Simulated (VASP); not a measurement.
# Ca3Pb (Pm-3m) in VASP: single point with r2SCAN

Aim: the single point of Ca3Pb with r2SCAN.

Program: VASP 6.6.1. These are calculated values, not measurements. Logs are shortened: lines on timing, memory, paths and dates and some standing lists are left out, and cuts for length are marked.

## 1. The structure

The structure is cubic, space group Pm-3m (No. 221). The conventional cell has a = 5.050 Å, b = 5.050 Å, c = 5.050 Å, α = 90.00°, β = 90.00°, γ = 90.00°. Around Ca (site symmetry 4/mmm) lie 8 Ca at 3.57 Å and 4 Pb at 3.57 Å. Around Pb (site symmetry m-3m) lie 12 Ca at 3.57 Å.

The cell comes from a database or a generator and needn't be the stable form of this composition.

## 2. Single point, r2SCAN

POSCAR

```
Ca3Pb
1.0
    5.0498580000      0.0000000000      0.0000000000
    0.0000000000      5.0498580000      0.0000000000
    0.0000000000      0.0000000000      5.0498580000
Ca Pb
3 1
Direct
    0.0000000000      0.5000000000      0.5000000000
    0.5000000000      0.5000000000      0.0000000000
    0.5000000000      0.0000000000      0.5000000000
    0.0000000000      0.0000000000      0.0000000000
```

INCAR.step1

```
SYSTEM = Ca3Pb
PREC = Accurate
ENCUT = 520
ISMEAR = 1
SIGMA = 0.05
LREAL = .FALSE.
LASPH = .TRUE.
NELM = 80
NBANDS = 30
GGA = PE
ALGO = Normal
EDIFF = 1E-4
LWAVE = .TRUE.
LCHARG = .FALSE.
```

INCAR.step2

```
SYSTEM = Ca3Pb
PREC = Accurate
ENCUT = 520
EDIFF = 1E-6
ISMEAR = 1
SIGMA = 0.05
LREAL = .FALSE.
LASPH = .TRUE.
NELM = 80
ALGO = Normal
ISIF = 2
LWAVE = .FALSE.
LCHARG = .TRUE.
METAGGA = R2SCAN
LMIXTAU = .TRUE.
LELF = .TRUE.
LVHAR = .TRUE.
NBANDS = 30
ISTART = 1
```

KPOINTS

```
Automatic mesh
0
G
  4 4 4
  0 0 0
```

Potentials or basis: VASP PAW PBE potentials, release 64 (Ca_sv, Pb_d).

Started as:

```sh
$ cat potpaw_PBE.64/Ca_sv/POTCAR potpaw_PBE.64/Pb_d/POTCAR > POTCAR
$ cp INCAR.step1 INCAR
$ mpirun -np 1 vasp_std > vasp.out
$ cp INCAR.step2 INCAR
$ mpirun -np 1 vasp_std > vasp.out
```

OUTCAR:

```text
SYSTEM = Ca3Pb
   PREC = Accurate
   ENCUT = 520
   EDIFF = 1E-6
   ISMEAR = 1
   LREAL = .FALSE.
   LASPH = .TRUE.
   NELM = 80
   ISIF = 2
   METAGGA = R2SCAN
   ISTART = 1

 ion  position               nearest neighbor table
   1  0.000  0.500  0.500-   4 3.57   4 3.57   4 3.57   4 3.57
   2  0.500  0.500  0.000-   4 3.57   4 3.57   4 3.57   4 3.57
   3  0.500  0.000  0.500-   4 3.57   4 3.57   4 3.57   4 3.57
   4  0.000  0.000  0.000-   1 3.57   2 3.57   3 3.57   1 3.57   3 3.57   1 3.57   2 3.57   1 3.57
                             2 3.57   3 3.57   3 3.57   2 3.57

  LATTYP: Found a simple cubic cell.
 ALAT       =     5.0498580000

  Lattice vectors:

 A1 = (   5.0498580000,   0.0000000000,   0.0000000000)
 A2 = (   0.0000000000,   5.0498580000,   0.0000000000)
 A3 = (   0.0000000000,   0.0000000000,   5.0498580000)

Analysis of symmetry for initial positions (statically):
=====================================================================
 Subroutine PRICEL returns:
 Original cell was already a primitive cell.

 Routine SETGRP: Setting up the symmetry group for a
 simple cubic supercell.

 Subroutine GETGRP returns: Found 48 space group operations
 (whereof 48 operations were pure point group operations)
 out of a pool of 48 trial point group operations.

The static configuration has the point symmetry O_h .

Analysis of symmetry for dynamics (positions and initial velocities):
=====================================================================
 Subroutine PRICEL returns:
 Original cell was already a primitive cell.

 Routine SETGRP: Setting up the symmetry group for a
 simple cubic supercell.

 Subroutine GETGRP returns: Found 48 space group operations
 (whereof 48 operations were pure point group operations)
 out of a pool of 48 trial point group operations.

The dynamic configuration has the point symmetry O_h .

 Subroutine INISYM returns: Found 48 space group operations
 (whereof 48 operations are pure point group operations),
 and found     1 'primitive' translations

----------------------------------------------------------------------------------------

                                     Primitive cell

  volume of cell :     128.7768

  direct lattice vectors                    reciprocal lattice vectors
     5.049858000  0.000000000  0.000000000     0.198025370  0.000000000  0.000000000
     0.000000000  5.049858000  0.000000000     0.000000000  0.198025370  0.000000000
     0.000000000  0.000000000  5.049858000     0.000000000  0.000000000  0.198025370

  length of vectors
     5.049858000  5.049858000  5.049858000     0.198025370  0.198025370  0.198025370

  position of ions in fractional coordinates (direct lattice)
     0.000000000  0.500000000  0.500000000
     0.500000000  0.500000000  0.000000000
     0.500000000  0.000000000  0.500000000
     0.000000000  0.000000000  0.000000000

  ion indices of the primitive-cell ions
   primitive index   ion index
                 1           1
                 2           2
                 3           3
                 4           4

----------------------------------------------------------------------------------------

 KPOINTS: Automatic mesh

Automatic generation of k-mesh.
 Grid dimensions read from file:
 generate k-points for:    4    4    4

 Generating k-lattice:

  Cartesian coordinates                     Fractional coordinates (reciprocal lattice)
     0.049506343  0.000000000  0.000000000     0.250000000  0.000000000  0.000000000
     0.000000000  0.049506343  0.000000000     0.000000000  0.250000000  0.000000000
     0.000000000  0.000000000  0.049506343     0.000000000  0.000000000  0.250000000

  Length of vectors
     0.049506343  0.049506343  0.049506343

  Shift w.r.t. Gamma in fractional coordinates (k-lattice)
     0.000000000  0.000000000  0.000000000

 Subroutine IBZKPT returns following result:
 ===========================================

 Found     10 irreducible k-points:

 Following reciprocal coordinates:
            Coordinates               Weight
  0.000000  0.000000  0.000000      1.000000
  0.250000  0.000000  0.000000      6.000000
  0.500000  0.000000  0.000000      3.000000
  0.250000  0.250000  0.000000     12.000000
  0.500000  0.250000  0.000000     12.000000
  0.500000  0.500000  0.000000      3.000000
  0.250000  0.250000  0.250000      8.000000
  0.500000  0.250000  0.250000     12.000000
  0.500000  0.500000  0.250000      6.000000
  0.500000  0.500000  0.500000      1.000000
   k-points           NKPTS =     10   k-points in BZ     NKDIM =     10   number of bands    NBANDS=     30
   number of dos      NEDOS =    301   number of ions     NIONS =      4
   total plane-waves  NPLWV =  64000
   dimension x,y,z NGX =    40 NGY =   40 NGZ =   40
   dimension x,y,z NGXF=    80 NGYF=   80 NGZF=   80
   ions per type =               3   1
   NGX,Y,Z   is equivalent  to a cutoff of  13.17, 13.17, 13.17 a.u.
   NGXF,Y,Z  is equivalent  to a cutoff of  26.34, 26.34, 26.34 a.u.
 SYSTEM =  Ca3Pb
   PREC   = accura    normal or accurate (medium, high low for compatibility)
   ISTART =      1    job   : 0-new  1-cont  2-samecut
   ICHARG =      0    charge: 1-file 2-atom 10-const
   ISPIN  =      1    spin polarized calculation?
   LNONCOLLINEAR =      F non collinear calculations
   LSORBIT =      F    spin-orbit coupling
   LASPH  =      T    aspherical Exc in radial PAW
   ENCUT  =  520.0 eV  38.22 Ry    6.18 a.u.   9.39  9.39  9.39*2*pi/ulx,y,z
   NELM   =     80;   NELMIN=  2; NELMDL=  0     # of ELM steps
   EDIFF  = 0.1E-05   stopping-criterion for ELM
   LREAL  =      F    real-space projection
   EDIFFG = 0.1E-04   stopping-criterion for IOM
   NSW    =      0    number of steps for IOM
   IBRION =     -1    ionic relax: 0-MD 1-quasi-New 2-CG
   NFREE  =      0    steps in history (QN), initial steepest desc. (CG)
   ISIF   =      2    stress and relaxation
   ISYM   =      2    0-nonsym 1-usesym 2-fastsym
   POTIM  = 0.5000    time-step for ionic-motion
   TEBEG  =    0.0;   TEEND  =   0.0 temperature during run
   PSTRESS=    0.0 pullay stress
   NELECT =      44.0000    total number of electrons
   NUPDOWN=      -1.0000    fix difference up-down
   EMIN   =  10.00;   EMAX   =-10.00  energy-range for DOS
   EFERMI =   0.00;   METHOD = LEGACY
   ISMEAR =     1;   SIGMA  =   0.05  broadening in eV -4-tet -1-fermi 0-gaus
   EFERMI_NEDOS =   21; number of points for ismear=-14 and -15
   IALGO  =     38    algorithm
   IMIX   =      4    mixing-type and parameters
     AMIX     =   0.40;   BMIX     =  1.00
     AMIX_MAG =   1.60;   BMIX_MAG =  1.00
  volume/ion in A,a.u.               =      32.19       217.26
  Fermi-wavevector in a.u.,A,eV,Ry     =   1.144493  2.162779 17.821792  1.309865
  Thomas-Fermi vector in A             =   2.281185
   LORBIT       =      0    0 simple, 1 ext, 2 COOP (PROOUT), +10 PAW based schemes
   METAGGA = R2SCAN    functional components
   LHFCALC =     F    Hartree Fock is set to
   AEXX    =    0.0000 exact exchange contribution
   IVDW    =     0    specifies the selected vdW correction
   LEPSILON=     F    determine dielectric tensor
   LRPA    =     F    only Hartree local field effects (RPA)
 non-spin polarized calculation
 Methfessel and Paxton  Order N= 1 SIGMA  =   0.05
  energy-cutoff  :      520.00
  volume of cell :      128.78
 maximum number of plane-waves:      3495
 NGX is ok and might be reduce to    40
   NGX = 19   NGY = 19   NGZ = 19

 number of electron      43.9999994 magnetization

 Free energy of the ion-electron system (eV)
  ---------------------------------------------------
  ext. energy  EPLUGINS =         0.00000000
  ---------------------------------------------------
  free energy    TOTEN  =       -79.25664350 eV

  energy without entropy =      -79.25557379  energy(sigma->0) =      -79.25628693

 E-fermi :   3.6058     XC(G=0):  -9.4373

 val. band max:        3.5982535637   @ k =   0.5000   0.5000   0.5000
 cond. band min:       4.1259963391   @ k =   0.5000   0.5000   0.5000
 fundamental gap:      0.5277427753
 Fermi energy:         3.6057875755

 k-point     1 :       0.0000    0.0000    0.0000
  band No.  band energies     occupation
      1     -39.5215      2.00000
      2     -39.4765      2.00000
      3     -39.4765      2.00000
      4     -19.7563      2.00000
      5     -19.7563      2.00000
      6     -19.7563      2.00000
[... 22 lines left out ...]
     29       7.6626      0.00000
     30       7.6626      0.00000

 k-point     2 :       0.2500    0.0000    0.0000
  band No.  band energies     occupation
      1     -39.5157      2.00000
      2     -39.4822      2.00000
      3     -39.4764      2.00000
      4     -19.7376      2.00000
      5     -19.7376      2.00000
      6     -19.7269      2.00000
[... 22 lines left out ...]
     29       7.3061      0.00000
     30       7.7219      0.00000

 k-point     3 :       0.5000    0.0000    0.0000
  band No.  band energies     occupation
      1     -39.5064      2.00000
      2     -39.4914      2.00000
      3     -39.4764      2.00000
      4     -19.7121      2.00000
      5     -19.7121      2.00000
      6     -19.6645      2.00000
[... 22 lines left out ...]
     29       6.8980      0.00000
     30       7.2282      0.00000

 k-point     4 :       0.2500    0.2500    0.0000
  band No.  band energies     occupation
      1     -39.5106      2.00000
      2     -39.4839      2.00000
      3     -39.4797      2.00000
      4     -19.7497      2.00000
      5     -19.7177      2.00000
      6     -19.6846      2.00000
[... 154 lines left out ...]
     29       7.1120      0.00000
     30       7.3842      0.00000

 k-point     9 :       0.5000    0.5000    0.2500
  band No.  band energies     occupation
      1     -39.4912      2.00000
      2     -39.4912      2.00000
      3     -39.4912      2.00000
      4     -19.7978      2.00000
      5     -19.7403      2.00000
      6     -19.7091      2.00000
[... 22 lines left out ...]
     29       7.1871      0.00000
     30       7.2154      0.00000

 k-point    10 :       0.5000    0.5000    0.5000
  band No.  band energies     occupation
      1     -39.4912      2.00000
      2     -39.4912      2.00000
      3     -39.4912      2.00000
      4     -19.8370      2.00000
      5     -19.7389      2.00000
      6     -19.7389      2.00000
[... 22 lines left out ...]
     29       7.1415      0.00000
     30       7.3761      0.00000

------------------------ aborting loop because EDIFF is reached ----------------------------------------

  FORCE on cell =-STRESS in cart. coord.  units (eV):
  Direction    XX          YY          ZZ          XY          YZ          ZX
  --------------------------------------------------------------------------------------
  -------------------------------------------------------------------------------------
  Total       -0.1151769     -0.1151769     -0.1151769      0.0000000      0.0000000     -0.0000000
  in kB       -1.4329744     -1.4329744     -1.4329744      0.0000000      0.0000000     -0.0000000
  external PRESSURE =      -1.4329744 kB  Pullay stress =       0.0000000 kB

 VOLUME and BASIS-vectors are now :
 -----------------------------------------------------------------------------
  energy-cutoff  :      520.00
  volume of cell :      128.78
      direct lattice vectors                 reciprocal lattice vectors
     5.049858000  0.000000000  0.000000000     0.198025370  0.000000000  0.000000000
     0.000000000  5.049858000  0.000000000     0.000000000  0.198025370  0.000000000
     0.000000000  0.000000000  5.049858000     0.000000000  0.000000000  0.198025370

 POSITION                                       TOTAL-FORCE (eV/Angst)
 -----------------------------------------------------------------------------------
      0.00000      2.52493      2.52493         0.000000      0.000000      0.000000
      2.52493      2.52493      0.00000         0.000000      0.000000      0.000000
      2.52493      0.00000      2.52493         0.000000      0.000000      0.000000
      0.00000      0.00000      0.00000         0.000000      0.000000      0.000000
 -----------------------------------------------------------------------------------
    total drift:                               -0.000000     -0.000000     -0.000000

  FREE ENERGIE OF THE ION-ELECTRON SYSTEM (eV)
  ---------------------------------------------------
  free  energy   TOTEN  =       -79.2566434975 eV

  energy  without entropy=      -79.2555737921  energy(sigma->0) =      -79.25628693
```

It took 2.4 min on 1 thread of Intel Xeon Platinum 8375C at 2.90GHz (Ice Lake), shared host; peak memory 0.27 GiB.

Results:

- Free energy: -79.2566 eV
- Pressure: -0.1 GPa
- Band gap on the k mesh: none (metal or under the smearing width)

Levels at points of the mesh, in eV from the Fermi level:
```tsv
k point	band 19	band 20	band 21	band 22	band 23	band 24	band 25	band 26
(0.00, 0.00, 0.00)	-1.89	-0.01	-0.01	-0.01	0.75	0.75	1.50	1.50
(0.50, 0.00, 0.00)	-3.25	-0.42	-0.42	-0.19	1.64	1.73	1.91	2.12
(0.50, 0.50, 0.00)	-2.31	-2.31	-0.82	-0.47	1.63	1.97	1.97	2.57
(0.50, 0.50, 0.50)	-1.31	-1.31	-1.31	-0.01	-0.01	-0.01	0.52	3.21
```

Caveat: the PAW data sets were made with another functional, which shifts forces and pressure a little. Spin-orbit coupling is left out, which matters for the levels of Pb.
